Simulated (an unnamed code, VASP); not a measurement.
## Na2Te in two plane-wave programs

One calculation is typed for both programs; each brings its own data sets and cutoff. How far apart do they land?

Method: plane waves, with VASP 6.6.1 beside it; single point at LDA, in the unnamed code.

The database entry behind the starting cell differs from later determinations by our own check (0.1 to 0.3 % short, probably kX units), so it need not match the best structure at ambient conditions.

## (1) Set-up

Symmetry: Fm-3m, No. 225, cubic system. The conventional cell has a = 7.314 Å, b = 7.314 Å, c = 7.314 Å, α = 90.00°, β = 90.00°, γ = 90.00°. Te has 8 Na at 3.17 Å nearest. Nearest to Na lie 4 Te at 3.17 Å. Farther neighbours and most contacts between anions are not listed.

Coordinates:

```xyz
3
Lattice="0.0000 3.6570 3.6570 3.6570 0.0000 3.6570 3.6570 3.6570 0.0000" Properties=species:S:1:pos:R:3 pbc="T T T"
Te    0.0000    0.0000    0.0000
Na    5.4855    5.4855    5.4855
Na    1.8285    1.8285    1.8285
```

## (2) VASP: single point, LDA

A single point gives forces, pressure and levels at one fixed geometry, so differences don't come from the geometry; what else differs is listed under the comparison.

Lines of VASP's logs that name or quote its potential files are left out.

INCAR

```
SYSTEM = Na2Te
PREC = Accurate
ENCUT = 400
EDIFF = 1E-07
NELM = 100
ISMEAR = 0
SIGMA = 0.01
LREAL = .FALSE.
ALGO = Normal
GGA = CA
NBANDS = 16
LORBIT = 11
LWAVE = .FALSE.
LCHARG = .FALSE.
KPAR = 2
```

POSCAR

```
Na2Te
1.0
    0.0000000000      3.6570000000      3.6570000000
    3.6570000000      0.0000000000      3.6570000000
    3.6570000000      3.6570000000      0.0000000000
Te Na
1 2
Direct
    0.0000000000      0.0000000000      0.0000000000
    0.7500000000      0.7500000000      0.7500000000
    0.2500000000      0.2500000000      0.2500000000
```

KPOINTS

```
Automatic mesh
0
Gamma
5 5 5
0 0 0
```

Potentials, in the order of the species: Te and Na_pv (PBE family, release 64).

Run with:

```bash
mpirun -np 2 vasp_std
```

Numbers of over 12 decimals in the logs are rounded to 6 here.

What it wrote:

```text
[banner, memory and clock lines left out]
running    2 mpi-ranks, on    1 nodes
 distrk:  each k-point on    1 cores,    2 groups
 distr:  one band on    1 cores,    1 groups

 POSCAR found type information on POSCAR TeNa
 POSCAR found :  2 types and       3 ions
|                                                                             |
|               ----> ADVICE to this user running VASP <----                  |
|                                                                             |
|     You enforced a specific xc type in the INCAR file but a different       |
|     [... a line on the potential file left out ...]
|     I HOPE YOU KNOW WHAT YOU ARE DOING!                                     |
|                                                                             |

 LDA part: xc-table for (Slater(with rela. corr.)+CA(PZ))
 , standard interpolation
 POSCAR, INCAR and KPOINTS ok, starting setup
 FFT: planning ... GRIDC
 FFT: planning ... GRID_SOFT
 FFT: planning ... GRID
 WAVECAR not read
 entering main loop
       N       E                     dE             d eps       ncg     rms          rms(c)
DAV:   1     0.121874152470E+03    0.12187E+03   -0.85830E+03   336   0.979E+02
DAV:   2    -0.299711328301E+01   -0.12487E+03   -0.12281E+03   360   0.285E+02
DAV:   3    -0.977725208779E+01   -0.67801E+01   -0.67681E+01   384   0.750E+01
DAV:   4    -0.988703734344E+01   -0.10979E+00   -0.10977E+00   392   0.100E+01
DAV:   5    -0.989059959381E+01   -0.35623E-02   -0.35622E-02   416   0.159E+00    0.231E+00
DAV:   6    -0.955064033202E+01    0.33996E+00   -0.52139E-01   408   0.472E+00    0.139E+00
DAV:   7    -0.949336645398E+01    0.57274E-01   -0.22100E-01   368   0.235E+00    0.757E-01
DAV:   8    -0.949355007806E+01   -0.18362E-03   -0.10579E-02   336   0.103E+00    0.114E-01
DAV:   9    -0.949336416012E+01    0.18592E-03   -0.86087E-04   368   0.283E-01    0.623E-02
DAV:  10    -0.949348281584E+01   -0.11866E-03   -0.17144E-04   336   0.107E-01    0.334E-02
DAV:  11    -0.949348462160E+01   -0.18058E-05   -0.11004E-05   392   0.388E-02    0.127E-02
DAV:  12    -0.949348558514E+01   -0.96354E-06   -0.24020E-06   336   0.185E-02    0.465E-03
DAV:  13    -0.949348554208E+01    0.43061E-07   -0.14171E-07   312   0.237E-03
   1 F= -.94934855E+01 E0= -.94934855E+01  d E =-.198997E-42
```

From OUTCAR (step 2):

```text
ion  position               nearest neighbor table
   1  0.000  0.000  0.000-   2 3.17   2 3.17   2 3.17   2 3.17   3 3.17   3 3.17   3 3.17   3 3.17

  LATTYP: Found a face centered cubic cell.
 ALAT       =     7.3140000000

 Subroutine GETGRP returns: Found 48 space group operations
 (whereof 48 operations were pure point group operations)

The static configuration has the point symmetry O_h .

 Found     10 irreducible k-points:

   k-points           NKPTS =     10   k-points in BZ     NKDIM =     10   number of bands    NBANDS=     16

   dimension x,y,z NGX =    36 NGY =   36 NGZ =   36
   dimension x,y,z NGXF=    72 NGYF=   72 NGZF=   72

   ENCUT  =  400.0 eV  29.40 Ry    5.42 a.u.   8.43  8.43  8.43*2*pi/ulx,y,z

   NELECT =      20.0000    total number of electrons

 k-points in reciprocal lattice and weights: Automatic mesh
   0.00000000  0.00000000  0.00000000       0.008
   0.20000000  0.00000000  0.00000000       0.064
   0.40000000  0.00000000  0.00000000       0.064
   0.20000000  0.20000000  0.00000000       0.048
   0.40000000  0.20000000  0.00000000       0.192
  -0.40000000  0.20000000  0.00000000       0.192
  -0.20000000  0.20000000  0.00000000       0.096
   0.40000000  0.40000000  0.00000000       0.048
  -0.40000000  0.40000000  0.00000000       0.096
  -0.40000000  0.40000000  0.20000000       0.192

 average (electrostatic) potential at core
       1 -91.4300       2 -47.6812       3 -47.6812

 E-fermi :   0.5506

 k-point     1 :       0.0000    0.0000    0.0000
  band No.  band energies     occupation
    ...
      6     -22.4442      2.00000
      7      -8.7521      2.00000
      8       0.4561      2.00000
      9       0.4561      2.00000
     10       0.4561      2.00000
     11       2.3049      0.00000
     12       6.0439      0.00000
     13       6.0439      0.00000
     14       6.0439      0.00000
     15       7.9405      0.00000
    ...

 k-point     2 :       0.2000    0.0000    0.0000
  band No.  band energies     occupation
    ...
      6     -22.4460      2.00000
      7      -8.6775      2.00000
      8      -0.4236      2.00000
      9       0.3833      2.00000
     10       0.3833      2.00000
     11       3.2516      0.00000
     12       5.8105      0.00000
     13       6.2151      0.00000
     14       6.2151      0.00000
     15       7.3912      0.00000
    ...

 k-point     3 :       0.4000    0.0000    0.0000
  band No.  band energies     occupation
    ...
      6     -22.4511      2.00000
      7      -8.5497      2.00000
      8      -1.2624      2.00000
      9       0.2756      2.00000
     10       0.2756      2.00000
     11       3.7253      0.00000
     12       5.8794      0.00000
     13       5.8794      0.00000
     14       6.2278      0.00000
     15       8.3976      0.00000
    ...

  Total       -1.0074773     -1.0074773     -1.0074773      0.0000000      0.0000000     -0.0000000
  in kB      -16.5021668    -16.5021668    -16.5021668      0.0000000      0.0000000     -0.0000000
  external PRESSURE =     -16.5021668 kB  Pullay stress =       0.0000000 kB

  energy-cutoff  :      400.00
  volume of cell :       97.81
      direct lattice vectors                 reciprocal lattice vectors
     0.000000000  3.657000000  3.657000000    -0.136724091  0.136724091  0.136724091
     3.657000000  0.000000000  3.657000000     0.136724091 -0.136724091  0.136724091
     3.657000000  3.657000000  0.000000000     0.136724091  0.136724091 -0.136724091

 POSITION                                       TOTAL-FORCE (eV/Angst)
 -----------------------------------------------------------------------------------
      0.00000      0.00000      0.00000        -0.000000      0.000000     -0.000000
      5.48550      5.48550      5.48550        -0.000000     -0.000000      0.000000
      1.82850      1.82850      1.82850         0.000000      0.000000      0.000000
 -----------------------------------------------------------------------------------
    total drift:                                0.000000      0.000000      0.000000

  FREE ENERGIE OF THE ION-ELECTRON SYSTEM (eV)
  ---------------------------------------------------
  free  energy   TOTEN  =        -9.4934855421 eV

  energy  without entropy=       -9.4934855421  energy(sigma->0) =       -9.49348554

 total charge
# of ion       s       p       d       tot
------------------------------------------
    1        1.345   2.105   0.002   3.452
    2        0.064   5.981   0.000   6.045
    3        0.064   5.981   0.000   6.045
--------------------------------------------------
tot          1.473  14.067   0.002  15.542

[... 3 further parts left out ...]
```

The run ends at a pressure of -1.65 GPa.

## (3) the unnamed code: single point, LDA

The unnamed code runs on its default PAW (the set named soft_2) files.

The same cell, functional (in two slightly different forms), mesh and smearing now go to the unnamed code, which takes its cutoff from its data sets.

input.yaml

```yaml
crystal:
  lattice:
    - [0.0, 3.657, 3.657]
    - [3.657, 0.0, 3.657]
    - [3.657, 3.657, 0.0]
  atoms:
    - { symbol: Te, position: [0.0, 0.0, 0.0] }
    - { symbol: Na, position: [0.75, 0.75, 0.75] }
    - { symbol: Na, position: [0.25, 0.25, 0.25] }
hamiltonian:
  xc: lda
  pseudopotentials: { kind: paw }
kpoints:
  mp_grid: { grid: [5, 5, 5] }
scf:
  occupations: { method: gaussian, width: 0.01 }
  n_extra_bands: 4
output:
  forces: true
  stress: true
  eigenvalues: true
```

Run with:

```bash
dft run input.yaml --threads 2 --pin off --max-ram 4608MiB --backend cpu --events-out ev --progress --plain --runs-dir out
```

What it wrote:

```text
scf.n_extra_bands = 4 over 17 filled bands (N_el = 34.0): the run solves 21 bands
Engine: dft, aarch64-unknown-linux-gnu
Pseudopotentials: kind: paw
Pseudopotential: Te, paw, valence charge 16, recommended cutoff 420 eV (normal), Te.paw
Pseudopotential: Na, paw, valence charge 9, recommended cutoff 420 eV (normal), Na.paw
Functional definition: SPW92
  exchange = slater_x
  correlation = pw_c
Crystal: 3 atoms, lattice volume = 97.815 Å³
Basis set: ecut = 420 eV, 1917 PW (Γ)
Bands: 21, of which v1, the nominal top of the filled ones, is band 17 counted from 1 (16 counted from 0)
Symmetry: 48 space group operations
Space group: Fm-3m (ITA 225), of the structure as read, at distance tolerance 4.6e-5 Å
k-points: 10 of 125
Non-local potential: Te, projectors of the file, l = 0: 2, l = 1: 2, l = 2: 2, l = 3: 2
Non-local potential: Na, projectors of the file, l = 0: 3, l = 1: 2, l = 2: 1
PAW form: soft (Blöchl's): semilocal exchange-correlation on the pseudo side does not see the compensation charge
PAW frozen core: Te, regenerated for the run's functional, and the local potential with it (the file was generated under x = pbe(κ = 0.804, μ = 0.219515), c = pbe(β = 0.066725))
PAW frozen core: Na, regenerated for the run's functional, and the local potential with it (the file was generated under x = pbe(κ = 0.804, μ = 0.219515), c = pbe(β = 0.066725))
PAW one-centre angular grid: Te, 590 points (default); XC on 64 Gauss nodes
PAW one-centre angular grid: Na, 110 points (default); XC on 64 Gauss nodes
Initial density: superposition of atomic densities (neutral atoms: chi_scale 0, normalization atom), corrected by the library's trained network
Initial wavefunctions: pseudopotential atomic-orbital guess
Functional: x = slater, c = lda
SCF iter   1: F=—  HF=-9763.164274 eV  |F-HF|=—  |Δ(HF+E_count)|=         —  Δρ=5.54e-3  dr2=1.38e-2  ethr=1.77e-3  ⟨swp⟩=6.3  Hψ=1006  notcnv=0
preconditioner: auto → none  [insulator: Δε(μ)=1.822 eV  Ē_g=7.982 eV  σ=0.010 eV  W_gap=1.00  n_scr=14 (ndim 8)  ℏωp=10.6 eV  f_vac=0.164  D(μ)=0.00/eV (n_scr^D=0)  ε∞_Penn≈2.8]
SCF iter   2: F=—  HF=-9763.154377 eV  |F-HF|=—  |Δ(HF+E_count)|=   9.90e-3  Δρ=1.58e-3  dr2=1.22e-3  ethr=4.07e-5  ⟨swp⟩=2.0  Hψ=500  notcnv=0
SCF iter   3: F=—  HF=-9763.154145 eV  |F-HF|=—  |Δ(HF+E_count)|=   2.32e-4  Δρ=4.39e-4  dr2=1.13e-4  ethr=3.60e-6  ⟨swp⟩=2.0  Hψ=356  notcnv=0
SCF iter   4: F=—  HF=-9763.154142 eV  |F-HF|=—  |Δ(HF+E_count)|=   2.85e-6  Δρ=6.88e-5  dr2=1.18e-5  ethr=3.31e-7  ⟨swp⟩=2.0  Hψ=250  notcnv=0
SCF iter   5: F=—  HF=-9763.154139 eV  |F-HF|=—  |Δ(HF+E_count)|=   3.40e-6  Δρ=7.02e-6  dr2=3.40e-8  ethr=3.48e-8  ⟨swp⟩=2.0  Hψ=360  notcnv=0
SCF iter   6: F=-9763.154139 eV  HF=-9763.154139 eV  |F-HF|=5.75e-10  |Δ(HF+E_count)|=   6.29e-9  Δρ=1.79e-6  dr2=1.38e-9  ethr=1.00e-10  ⟨swp⟩=2.4  Hψ=740  notcnv=0
SCF 1 converged in 6 iterations: F = -9763.154139 eV  dr2 = 1.38e-9
  greatest PAW one-centre occupation: 0.999 electrons in one spin orbital (limit 2), on the Na atom at site 2 (counted from 0), in its partial waves of l = 0
SCF converged after 6 iterations
Free energy (F): -9763.154139 eV
Harris-Foulkes:  -9763.154139 eV  (|F-HF|=5.75e-10)
Internal energy: -9763.154139 eV  (E = F + TS)
E sigma→0 (E₀):  -9763.154139 eV
Fermi energy:    3.403788 eV
--- Per-component energies (eV) ---
  E_band       = -761.872192
  E_kinetic    = 423.375563
  E_local      = -4356.952827  (includes V_loc(G=0)·N_el)
  E_nonlocal   = -70.987291
  E_hartree    = 1955.750516
  E_xc         = -200.147617
  E_vxc        = -204.197816  (∫ρ·V_xc dr)
  E_paw        = -5000.112920  (= ΣΔE_a)
  E_vpaw       = -464.611255  (= ΣTr[D̂ρ^β])
  E_aug_tail   = -0.000176  (compensation charges beyond the density's cutoff)
  E_ewald      = -2515.039828
  E_core_change = 0.960441  (= ΣΔE_core)
  E_smearing   = -0.000000  (= −TS)
  E_closure    = -0.000000  (closes the sum)
  Σ components = -9763.154139   (vs F -9763.154139, Δ=0.00e0)
--- Forces (eV/Å), atoms counted from 1 ---
  atom   1  Te    -0.00000000     0.00000000     0.00000000
  atom   2  Na     0.00000000     0.00000000     0.00000000
  atom   3  Na     0.00000000     0.00000000    -0.00000000
  max |Σ_I F_I| component: 1.16e-17 eV/Å
--- Stress (GPa, compression-positive) ---
       -1.601686      -0.000000      -0.000000
       -0.000000      -1.601686      -0.000000
       -0.000000       0.000000      -1.601686
  P = ⅓ Tr σ = -1.6017 GPa (-16.017 kbar)
--- Band table (eV; the first three rows and the last of 10) ---
  k-point 0: bands = [... 13 lower, -6.7733, 2.4868, 2.4868, 2.4868, 4.3207, 8.0972, 8.0972, 8.0972]
  k-point 1: bands = [... 13 lower, -6.7011, 1.6114, 2.4145, 2.4145, 5.2691, 7.8531, 8.2676, 8.2676]
  k-point 2: bands = [... 13 lower, -6.5776, 0.7790, 2.3076, 2.3076, 5.7536, 7.9305, 7.9305, 8.2548]
  k-point 9: bands = [... 13 lower, -6.5028, 1.0569, 1.4934, 1.9233, 6.4816, 7.5774, 7.5890, 9.1838]
```

It took 1.6 s on 2 threads of Arm Neoverse N1, shared host; peak memory 0.29 GiB.

The run ends at a pressure of -1.60 GPa.

## (4) Differences

Known differences besides the potentials themselves: the two LDA forms differ slightly; the data sets hold 34 valence electrons in the unnamed code (default PAW (the set named soft_2) files) and 20 in VASP; the cutoff is 420 eV in the unnamed code and 400 eV in VASP; the unnamed code makes its cores anew for this functional, VASP keeps those of its PBE data sets; VASP's log shows a relativistic correction to its local exchange, the unnamed code's none. Total energies have different zeros and are not compared.

Both answers:

```csv
quantity,unnamed code,VASP,difference
pressure (GPa),-1.60,-1.65,+0.05
gap on the k mesh (eV),1.834,1.849,-0.015
```

A gap on the mesh is an upper bound, since the band edges may lie between its points. The unnamed code's pressure holds a Pulay correction of 0.01 GPa; VASP's holds none.

## (5) Outcome

* difference in gap on the k mesh (single point, LDA): -0.015 eV

What this shows: The difference in gap on the k mesh is -0.015 eV (single point, LDA), within the 0.08 eV picked in this series as the mark of a large difference. Such differences can come from data sets, numerical settings and the points named under the comparisons, not from the functional's error against experiment.

[Lines on the potential files, build, host, timing and source positions are cut from VASP's logs without a mark.]

[Logs are printed without paths, hosts, clocks, repeated set-up lines and the standing remarks that a program may print on its own settings, such as how far it seeks lower states.]

[Hosts, paths, dates, database ids (printed as entryN), source tags and the programs' standing remarks are cut or masked in the printed files.]
